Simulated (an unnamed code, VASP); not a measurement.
## Cross-check of Zn3SbN3 between VASP and the unnamed code

One calculation is typed for both programs; each brings its own data sets. How far apart do they land? The cell is taken from a series of runs on this material, whose earlier steps may have relaxed, scaled, displaced or heated it; both programs get it as it stands.

Calculated with the unnamed code; plane waves, with VASP 6.6.1 beside it; PBE.

### Step 1. Set-up

Symmetry: Cm, No. 8, monoclinic system. The conventional cell has a = 6.652 Å, b = 6.435 Å, c = 5.465 Å, α = 90.00°, β = 125.21°, γ = 90.00°. Zn has 3 N at 1.93 to 1.94 Å nearest. Nearest to Zn lie 3 N at 1.94 to 1.98 Å. Nearest to Sb lie 3 N at 2.03 to 2.04 Å. Nearest to N lie 3 Zn at 1.93 to 1.98 Å and 1 Sb at 2.04 Å. Nearest to N lie 3 Zn at 1.94 to 1.96 Å and 1 Sb at 2.03 Å. Farther neighbours and most contacts between anions are not listed.

Structure file:

```cif
data_structure
_symmetry_space_group_name_H-M 'Cm'
_symmetry_Int_Tables_number 8
_cell_length_a 6.6520
_cell_length_b 6.4352
_cell_length_c 5.4651
_cell_angle_alpha 90.000
_cell_angle_beta 125.213
_cell_angle_gamma 90.000
_cell_volume 191.13
loop_
_atom_site_label
_atom_site_type_symbol
_atom_site_symmetry_multiplicity
_atom_site_Wyckoff_symbol
_atom_site_fract_x
_atom_site_fract_y
_atom_site_fract_z
_atom_site_occupancy
Zn1 Zn 2 a 0.86809 0.50000 0.88987 1
Zn2 Zn 4 b 0.96094 0.26727 0.47103 1
Sb1 Sb 2 a 0.43506 0.50000 0.00388 1
N1 N 4 b 0.82382 0.76607 0.70044 1
N2 N 2 a 0.80146 0.50000 0.19120 1
```

### Step 2. VASP: single point, PBE, pair 1

A single point takes one fixed geometry, so differences don't come from the geometry; what else differs is listed under the comparison.

Lines of VASP's logs that name or quote its potential files are left out.

Contents of INCAR:

```
SYSTEM = Zn3SbN3
PREC = Accurate
ENCUT = 600
EDIFF = 1E-06
NELM = 120
ISMEAR = -1
SIGMA = 0.02
LREAL = .FALSE.
ALGO = Normal
GGA = PE
NBANDS = 35
LORBIT = 11
LWAVE = .FALSE.
LCHARG = .FALSE.
ISIF = 2
LASPH = .TRUE.
GGA_COMPAT = .FALSE.
EFERMI = MIDGAP
KPAR = 2
```

Contents of POSCAR:

```
Zn3SbN3
1.0
    3.3260117562     -3.2175831527      0.0000000000
    3.3260117562      3.2175831527      0.0000000000
   -3.1512845113      0.0000000000      4.4650067126
Zn Sb N
3 1 3
Direct
    0.6319100759      0.6319100759      0.1101347909
    0.7717873558      0.3063296410      0.5289661420
    0.3063296410      0.7717873558      0.5289661420
    0.0649383522      0.0649383522      0.9961248072
    0.4101137803      0.9422452344      0.2995602389
    0.9422452344      0.4101137803      0.2995602389
    0.6985355704      0.6985355704      0.8087956501
```

Contents of KPOINTS:

```
Automatic mesh
0
Gamma
6 6 6
0 0 0
```

The projector-augmented-wave data sets are Zn, Sb and N (PBE family, release 64).

On the command line:

```bash
$ mpirun -np 2 vasp_std
```

Numbers of over 12 decimals in the logs are rounded to 6 here.

The program printed:

```text
[banner, memory and clock lines left out]
running    2 mpi-ranks, on    1 nodes
 distrk:  each k-point on    1 cores,    2 groups
 distr:  one band on    1 cores,    1 groups

 POSCAR found type information on POSCAR ZnSbN
 POSCAR found :  3 types and       7 ions
 LDA part: xc-table for (Slater+PW92), standard interpolation
 POSCAR, INCAR and KPOINTS ok, starting setup
 FFT: planning ... GRIDC
 FFT: planning ... GRID_SOFT
 FFT: planning ... GRID
 WAVECAR not read
 entering main loop
       N       E                     dE             d eps       ncg     rms          rms(c)
DAV:   1     0.497778217681E+03    0.49778E+03   -0.28620E+04  4760   0.227E+03
DAV:   2     0.321959979067E+02   -0.46558E+03   -0.44972E+03  4990   0.485E+02
DAV:   3    -0.354213304616E+02   -0.67617E+02   -0.66382E+02  5287   0.173E+02
DAV:   4    -0.389167318283E+02   -0.34954E+01   -0.34733E+01  5525   0.401E+01
DAV:   6    -0.307682014770E+02    0.82018E+01   -0.28454E+01  8470   0.876E+01    0.110E+01
DAV:   7    -0.316209251387E+02   -0.85272E+00   -0.99124E+00  5092   0.238E+01    0.678E+00
DAV:   8    -0.315467911569E+02    0.74134E-01   -0.20237E+00  6607   0.846E+00    0.308E+00
DAV:   9    -0.314431305476E+02    0.10366E+00   -0.41422E-01  6539   0.655E+00    0.685E-01
DAV:  10    -0.314467167699E+02   -0.35862E-02   -0.92935E-02  5200   0.166E+00    0.292E-01
DAV:  11    -0.314473302357E+02   -0.61347E-03   -0.28934E-03  5627   0.544E-01    0.114E-01
DAV:  12    -0.314470871132E+02    0.24312E-03   -0.99707E-04  6744   0.332E-01    0.288E-02
DAV:  13    -0.314471140896E+02   -0.26976E-04   -0.23537E-04  5138   0.996E-02    0.359E-02
DAV:  14    -0.314471113885E+02    0.27011E-05   -0.15014E-05  5688   0.363E-02    0.147E-02
DAV:  15    -0.314471097914E+02    0.15971E-05   -0.57192E-06  5442   0.327E-02    0.538E-03
DAV:  16    -0.314471096490E+02    0.14238E-06   -0.18593E-06  3060   0.178E-02
   1 F= -.31447110E+02 E0= -.31447110E+02  d E =-.178148E-18
```

From OUTCAR (step 2):

```text
ion  position               nearest neighbor table
   1  0.632  0.632  0.110-   5 1.93   6 1.93   7 1.94   2 2.90   3 2.90   4 3.26   4 3.26   4 3.28

  LATTYP: Found a base centered monoclinic cell.
 ALAT       =     6.6520235124
 B/A-ratio  =     0.9673998135
 C/A-ratio  =     0.8215635176
 COS(beta)  =    -0.5766239722

 Subroutine GETGRP returns: Found  2 space group operations
 (whereof  2 operations were pure point group operations)

The static configuration has the point symmetry C_1h.

 Found     68 irreducible k-points:

   k-points           NKPTS =     68   k-points in BZ     NKDIM =     68   number of bands    NBANDS=     35

   dimension x,y,z NGX =    40 NGY =   40 NGZ =   48
   dimension x,y,z NGXF=    80 NGYF=   80 NGZF=   96

   ENCUT  =  600.0 eV  44.10 Ry    6.64 a.u.   9.24  9.24 10.92*2*pi/ulx,y,z

   NELECT =      56.0000    total number of electrons

 k-points in reciprocal lattice and weights: Automatic mesh
   0.00000000  0.00000000  0.00000000       0.005
   0.16666667 -0.00000000 -0.00000000       0.019
   0.33333333  0.00000000 -0.00000000       0.019
   0.50000000  0.00000000 -0.00000000       0.009
   0.16666667  0.16666667 -0.00000000       0.009
   0.33333333  0.16666667 -0.00000000       0.019
   0.50000000  0.16666667 -0.00000000       0.019
  -0.33333333  0.16666667  0.00000000       0.019
  -0.16666667  0.16666667  0.00000000       0.009
[...]
-0.33333333  0.33333333  0.50000000       0.009
   0.50000000  0.50000000  0.50000000       0.005

 average (electrostatic) potential at core
       1 -34.2411       2 -34.2708       3 -34.2708       4 -88.5405       5 -63.8168
       6 -63.8168       7 -63.6944

 E-fermi :   4.7163

 k-point     1 :       0.0000    0.0000    0.0000
  band No.  band energies     occupation
    ...
     24       0.6799      2.00000
     25       1.2944      2.00000
     26       2.6881      2.00000
     27       3.0553      2.00000
     28       3.3502      2.00000
     29       6.5034      0.00000
     30       7.5103      0.00000
     31       7.9164      0.00000
     32       8.4568      0.00000
     33       9.4116      0.00000
    ...

 k-point     2 :       0.1667   -0.0000   -0.0000
  band No.  band energies     occupation
    ...
     24       1.0229      2.00000
     25       1.6000      2.00000
     26       2.6403      2.00000
     27       2.9586      2.00000
     28       3.5663      2.00000
     29       6.4816      0.00000
     30       7.3536      0.00000
     31       7.7881      0.00000
     32       8.2420      0.00000
     33      10.3146      0.00000
    ...

 k-point     3 :       0.3333    0.0000   -0.0000
  band No.  band energies     occupation
    ...
     24       1.2724      2.00000
     25       1.8414      2.00000
     26       2.4854      2.00000
     27       2.9858      2.00000
     28       3.7645      2.00000
     29       6.2065      0.00000
     30       7.1518      0.00000
     31       7.6424      0.00000
     32       9.2689      0.00000
     33      10.2883      0.00000
    ...

  Total        5.4753898      5.6605320      5.2287383      0.0000000      0.0000000     -0.0377707
  in kB       91.7951964     94.8991139     87.6600710      0.0000000      0.0000000     -0.6332272
  external PRESSURE =      91.4514605 kB  Pullay stress =       0.0000000 kB

  energy-cutoff  :      600.00
  volume of cell :       95.57
      direct lattice vectors                 reciprocal lattice vectors
     3.326011756 -3.217583153  0.000000000     0.150330196 -0.155396139  0.106099106
     3.326011756  3.217583153  0.000000000     0.150330196  0.155396139  0.106099106
    -3.151284511  0.000000000  4.465006713     0.000000000  0.000000000  0.223963829

 POSITION                                       TOTAL-FORCE (eV/Angst)
 -----------------------------------------------------------------------------------
      3.85641      0.00000      0.49175        -0.015244     -0.000000     -0.014390
      1.91891     -1.49765      2.36184        -0.004359     -0.023764      0.016864
      1.91891      1.49765      2.36184        -0.004359      0.023764      0.016864
     -2.70710      0.00000      4.44770         0.080042     -0.000000     -0.043825
      3.55396      1.71218      1.33754        -0.013623      0.009981      0.009685
      3.55396     -1.71218      1.33754        -0.013623     -0.009981      0.009685
      2.09793      0.00000      3.61128        -0.028834     -0.000000      0.005118
 -----------------------------------------------------------------------------------
    total drift:                                0.000040     -0.000000      0.001502

  FREE ENERGIE OF THE ION-ELECTRON SYSTEM (eV)
  ---------------------------------------------------
  free  energy   TOTEN  =       -31.4471096490 eV

  energy  without entropy=      -31.4471096490  energy(sigma->0) =      -31.44710965

 total charge
# of ion       s       p       d       tot
------------------------------------------
    1        0.577   0.579   9.838  10.993
    2        0.558   0.557   9.833  10.948
    3        0.558   0.557   9.833  10.948
    4        1.116   1.185   0.134   2.434
    5        1.238   2.461   0.000   3.699
    6        1.238   2.461   0.000   3.699
    7        1.237   2.470   0.000   3.707
--------------------------------------------------
tot          6.521  10.268  29.638  46.428

[... 3 further parts left out ...]
```

The run ends at a pressure of 9.15 GPa, with forces up to 0.091 eV/Å.

### Step 3. The unnamed code: single point, PBE, pair 1

The unnamed code runs on its PAW soft_1 files.

The same cell, functional, mesh and smearing now go to the unnamed code, which takes its cutoff from its data sets.

Contents of input.yaml:

```yaml
crystal:
  lattice:
    - [3.3260117562, -3.2175831527, 0.0]
    - [3.3260117562, 3.2175831527, 0.0]
    - [-3.1512845113, 0.0, 4.4650067126]
  atoms:
    - { symbol: Zn, position: [0.6319100759, 0.6319100759, 0.1101347909] }
    - { symbol: Zn, position: [0.7717873558, 0.306329641, 0.528966142] }
    - { symbol: Zn, position: [0.306329641, 0.7717873558, 0.528966142] }
    - { symbol: Sb, position: [0.0649383522, 0.0649383522, -0.0038751928] }
    - { symbol: "N", position: [0.4101137803, 0.9422452344, 0.2995602389] }
    - { symbol: "N", position: [0.9422452344, 0.4101137803, 0.2995602389] }
    - { symbol: "N", position: [0.6985355704, 0.6985355704, 0.8087956501] }
kpoints:
  mp_grid: { grid: [6, 6, 6] }
  band_path:
    path:
      - [0.0, 0.0, 0.0]
      - [0.0, 0.0, -0.5]
      - [-0.35449978, 0.35449978, -0.5]
      - [0.35449978, 0.64550022, -0.5]
      - [0.5, 0.5, -0.5]
      - [-0.5, 0.5, 0.0]
      - [0.0, 0.5, -0.5]
      - [0.0, 0.5, 0.0]
      - [-0.25, 0.25, 0.0]
      - [0.0, 0.0, -0.3]
    npoints: 1
hamiltonian:
  xc: pbe
  pseudopotentials: { kind: paw, paw: { folder: soft_1 } }
scf:
  occupations: { method: fermi_dirac, width: 0.02 }
  n_extra_bands: 6
output:
  eigenvalues: true
  forces: true
  stress: true
```

On the command line:

```bash
$ dft run input.yaml --threads 2 --pin off --max-ram 92160MiB --backend cuda --events-out ev --progress --plain --runs-dir out --devices 1 --max-vram 13GiB
```

The program printed:

```text
scf.n_extra_bands = 6 over 33 filled bands (N_el = 66.0): the run solves 39 bands
GPUs: using 1 of 1 available (devices: 1).
Engine: dft, x86_64-unknown-linux-gnu
Pseudopotentials: kind: paw
Pseudopotential: Zn, paw, valence charge 12, recommended cutoff 420 eV (normal), soft_1/Zn.paw
Pseudopotential: Sb, paw, valence charge 15, recommended cutoff 420 eV (normal), soft_1/Sb.paw
Pseudopotential: N, paw, valence charge 5, recommended cutoff 420 eV (normal), soft_1/N.paw
Functional definition: PBE
  parameter kappa = 0.804
  parameter beta = 0.066725
  exchange = pbe_x(kappa = kappa, mu = beta*pi^2/3)
  correlation = pbe_c(beta = beta)
device memory: the entry about to start is reckoned to put 3.1 GiB on a device that reports 53.4 GiB free (of which the cap on the GPU budget leaves the run 13.0 GiB)
GPU FFT provider: cuFFT
GPU libraries: cuBLAS 13.8.2, cuFFT 12.4.0, cuSOLVER 12.3.4
Crystal: 7 atoms, lattice volume = 95.566 Å³
Basis set: ecut = 420 eV, 1857 PW (Γ), exchange–correlation on 64×64×80 points (8 copies of the dense FFT grid, shifted against one another)
Bands: 39, of which v1, the nominal top of the filled ones, is band 33 counted from 1 (32 counted from 0)
Symmetry: 2 space group operations
Space group: Cm (ITA 8), of the structure as read, at distance tolerance 4.6e-5 Å
k-points: 68 of 216 (time reversal used)
Non-local potential: Zn, projectors of the file, l = 0: 2, l = 1: 2, l = 2: 3, l = 3: 1
Non-local potential: Sb, projectors of the file, l = 0: 2, l = 1: 2, l = 2: 2, l = 3: 1
Non-local potential: N, projectors of the file, l = 0: 2, l = 1: 2, l = 2: 1
PAW form: soft (Blöchl's): semilocal exchange-correlation on the pseudo side does not see the compensation charge
PAW one-centre angular grid: Zn, 590 points (default); XC on 64 Gauss nodes
PAW one-centre angular grid: Sb, 590 points (default); XC on 64 Gauss nodes
PAW one-centre angular grid: N, 110 points (default); XC on 64 Gauss nodes
Initial density: superposition of atomic densities (chi_scale 0.1, normalization cell, long waves kept (reshape's long-wave potential 0.03 eV rms))
Initial wavefunctions: pseudopotential atomic-orbital guess
GPU buffer pool allocated for 40960 grid points (all kernels)
GPU transforms: local potential and band sums: pruned to the plane-wave sphere, on 32×32×40
Functional: x = pbe(κ = 0.804, μ = 0.219515), c = pbe(β = 0.066725)
SCF iter   1: F=—  HF=-17594.495600 eV  |F-HF|=—  |Δ(HF+E_count)|=         —  Δρ=8.07e-2  dr2=7.68e0  ethr=3.10e-3  ⟨swp⟩=7.0  Hψ=12050  notcnv=0
preconditioner: auto → Resta (q_TF=auto, 2.565 Å⁻¹)  ε∞=5.6  [insulator: Δε(μ)=2.257 eV  Ē_g=14.317 eV  σ=0.020 eV  W_gap=1.00  n_scr=30 (ndim 8)  ℏωp=30.9 eV  f_vac=0.001  D(μ)=0.00/eV (n_scr^D=0)  ε∞_Penn≈5.6]
SCF iter   2: F=—  HF=-17592.672636 eV  |F-HF|=—  |Δ(HF+E_count)|=    1.82e0  Δρ=2.97e-2  dr2=5.33e-1  ethr=3.10e-3  ⟨swp⟩=3.0  Hψ=5643  notcnv=0  defer=136
SCF iter   3: F=—  HF=-17592.580918 eV  |F-HF|=—  |Δ(HF+E_count)|=   9.17e-2  Δρ=1.61e-2  dr2=1.89e-1  ethr=8.08e-4  ⟨swp⟩=3.0  Hψ=4686  notcnv=0  defer=136
SCF iter   4: F=—  HF=-17592.577946 eV  |F-HF|=—  |Δ(HF+E_count)|=   2.97e-3  Δρ=9.94e-3  dr2=4.93e-2  ethr=2.87e-4  ⟨swp⟩=3.1  Hψ=4589  notcnv=0  defer=136
SCF iter   5: F=—  HF=-17592.564081 eV  |F-HF|=—  |Δ(HF+E_count)|=   1.39e-2  Δρ=2.19e-3  dr2=3.27e-3  ethr=7.47e-5  ⟨swp⟩=2.0  Hψ=5100  notcnv=0  defer=136
SCF iter   6: F=—  HF=-17592.565582 eV  |F-HF|=—  |Δ(HF+E_count)|=   1.50e-3  Δρ=4.28e-4  dr2=1.71e-4  ethr=4.95e-6  ⟨swp⟩=2.0  Hψ=4624  notcnv=0  defer=136
SCF iter   7: F=—  HF=-17592.565768 eV  |F-HF|=—  |Δ(HF+E_count)|=   1.86e-4  Δρ=3.39e-4  dr2=1.14e-4  ethr=2.59e-7  ⟨swp⟩=2.0  Hψ=4416  notcnv=0  defer=136
SCF iter   8: F=—  HF=-17592.565686 eV  |F-HF|=—  |Δ(HF+E_count)|=   8.15e-5  Δρ=1.52e-4  dr2=2.49e-5  ethr=1.72e-7  ⟨swp⟩=2.0  Hψ=4401  notcnv=0  defer=136
SCF iter   9: F=—  HF=-17592.565904 eV  |F-HF|=—  |Δ(HF+E_count)|=   2.17e-4  Δρ=4.49e-5  dr2=1.67e-6  ethr=3.77e-8  ⟨swp⟩=2.3  Hψ=4281  notcnv=0  defer=136
SCF iter  10: F=—  HF=-17592.565904 eV  |F-HF|=—  |Δ(HF+E_count)|=   7.12e-7  Δρ=3.43e-5  dr2=6.75e-7  ethr=2.53e-9  ⟨swp⟩=2.0  Hψ=4760  notcnv=0  defer=136
SCF iter  11: F=—  HF=-17592.565904 eV  |F-HF|=—  |Δ(HF+E_count)|=   9.09e-8  Δρ=1.11e-5  dr2=1.08e-7  ethr=1.02e-9  ⟨swp⟩=2.0  Hψ=4180  notcnv=0  defer=136
SCF iter  12: F=-17592.565904 eV  HF=-17592.565904 eV  |F-HF|=4.47e-9  |Δ(HF+E_count)|=   2.71e-8  Δρ=4.07e-6  dr2=1.87e-8  ethr=1.52e-10  ⟨swp⟩=11.5  Hψ=11510  notcnv=0
SCF 1 converged in 12 iterations: F = -17592.565904 eV  dr2 = 1.87e-8
  greatest PAW one-centre occupation: 0.996 electrons in one spin orbital (limit 2), on the Sb atom at site 3 (counted from 0), in its partial waves of l = 2
device memory: the entry about to start is reckoned to put 1.1 GiB on a device that reports 51.1 GiB free (of which the cap on the GPU budget leaves the run 13.0 GiB)
NSCF: frozen V_eff on 10 k-points
SCF converged after 12 iterations
Free energy (F): -17592.565904 eV
Harris-Foulkes:  -17592.565904 eV  (|F-HF|=4.47e-9)
Internal energy: -17592.565904 eV  (E = F + TS)
E sigma→0 (E₀):  -17592.565904 eV
Fermi energy:    10.113554 eV
--- Per-component energies (eV) ---
  E_band       = 4.537636
  E_kinetic    = 992.703639
  E_local      = -7767.368640  (includes V_loc(G=0)·N_el)
  E_nonlocal   = 2958.208687
  E_hartree    = 2984.764502
  E_xc         = -512.061600
  E_vxc        = -469.570213  (∫ρ·V_xc dr)
  E_paw        = -10622.026435  (= ΣΔE_a)
  E_vpaw       = -1678.963601  (= ΣTr[D̂ρ^β])
  E_aug_tail   = 0.002106  (compensation charges beyond the density's cutoff)
  E_ewald      = -5626.788164
  E_smearing   = -0.000000  (= −TS)
  E_closure    = -0.000000  (closes the sum)
  Σ components = -17592.565904   (vs F -17592.565904, Δ=0.00e0)
--- Forces (eV/Å), atoms counted from 1 ---
  atom   1  Zn     0.00083067     0.00000000     0.00415955
  atom   2  Zn     0.00089008    -0.00230480     0.00367024
  atom   3  Zn     0.00089008     0.00230480     0.00367024
  atom   4  Sb     0.00420156    -0.00000000     0.00745591
  atom   5  N      0.00099263     0.00074122    -0.00904697
  atom   6  N      0.00099263    -0.00074122    -0.00904697
  atom   7  N     -0.00874006     0.00000000    -0.00089190
  max |Σ_I F_I| component: 5.76e-5 eV/Å
--- Stress (GPa, compression-positive) ---
        8.585386       0.000000       0.022148
        0.000000       8.991212       0.000000
        0.022148       0.000000       8.252064
  P = ⅓ Tr σ = 8.6096 GPa (86.096 kbar)
--- Band table (eV; the first three rows and the last of 68) ---
  k-point 0: bands = [... 29 lower, 6.6873, 8.0828, 8.4515, 8.7442, 11.8968, 12.8932, 13.3138, 13.8474, ... 2 higher]
  k-point 1: bands = [... 29 lower, 6.9813, 8.1866, 8.4690, 8.9421, 11.2827, 12.9670, 13.2344, 13.8867, ... 2 higher]
  k-point 2: bands = [... 29 lower, 7.5089, 8.1756, 8.4064, 9.2277, 10.8808, 12.2291, 13.0367, 14.2453, ... 2 higher]
  k-point 67: bands = [... 29 lower, 8.1714, 8.1846, 8.8846, 9.2807, 12.6018, 13.3600, 13.9463, 14.5110, ... 2 higher]
```

The job ended after 12 s (1 × NVIDIA H100 80GB HBM3 (shared by up to 6 runs) with 2 threads of AMD EPYC 7R13 (Zen 3), shared host; peak memory 0.97 GiB).

### Step 4. Differences

Known differences besides the potentials themselves: the data sets hold 66 valence electrons in the unnamed code (on its PAW soft_1 files) and 56 in VASP; the cutoff is 420 eV in the unnamed code and 600 eV in VASP. Total energies have different zeros and are not compared.

The two programs side by side:

```tsv
quantity	unnamed code	VASP	difference
pressure (GPa)	8.61	9.15	-0.54
gap on the k mesh (eV)	1.552	1.557	-0.005
```

Forces (eV/Å; atoms numbered as in POSCAR):

```tsv
atom	unnamed code x, y, z	VASP x, y, z
Zn1	0.001, 0.000, 0.004	-0.015, 0.000, -0.014
Zn2	0.001, -0.002, 0.004	-0.004, -0.024, 0.017
Zn3	0.001, 0.002, 0.004	-0.004, 0.024, 0.017
Sb4	0.004, 0.000, 0.007	0.080, 0.000, -0.044
N5	0.001, 0.001, -0.009	-0.014, 0.010, 0.010
N6	0.001, -0.001, -0.009	-0.014, -0.010, 0.010
N7	-0.009, 0.000, -0.001	-0.029, 0.000, 0.005
```

The forces differ by 24 meV/Å r.m.s., where the r.m.s. force is 0.004 eV/Å in the unnamed code and 0.024 eV/Å in VASP: the atoms lie near their places of rest in the unnamed code, so a percentage would say little (all taken over all components). A gap on the mesh is an upper bound, since the band edges may lie between its points.

### Step 5. What the set-up changes

Further runs change the set-up of one program: the unnamed code's method, potentials or start, or VASP's data sets, cutoff or form of LDA. The table gives the unnamed code less VASP for each quantity, since a change that brings one quantity closer may part another.

```tsv
run	r.m.s. force difference (meV/Å)	pressure (GPa)	gap on the k mesh (eV)
as above	24	-0.54	-0.0050
VASP with the data sets Zn, Sb_d_GW and N	20	-0.42	-0.0082
```

(Part 1 of 2 ends here.)

[Lines on the potential files, build, host, timing and source positions are cut from VASP's logs without a mark.]

[Logs are printed without paths, hosts, clocks, repeated set-up lines and the standing remarks that a program may print on its own settings, such as how far it seeks lower states.]

[Hosts, paths, dates, database ids (printed as entryN), source tags and the programs' standing remarks are cut or masked in the printed files.]

[VASP runs that did not converge can be left out without a line of their own.]
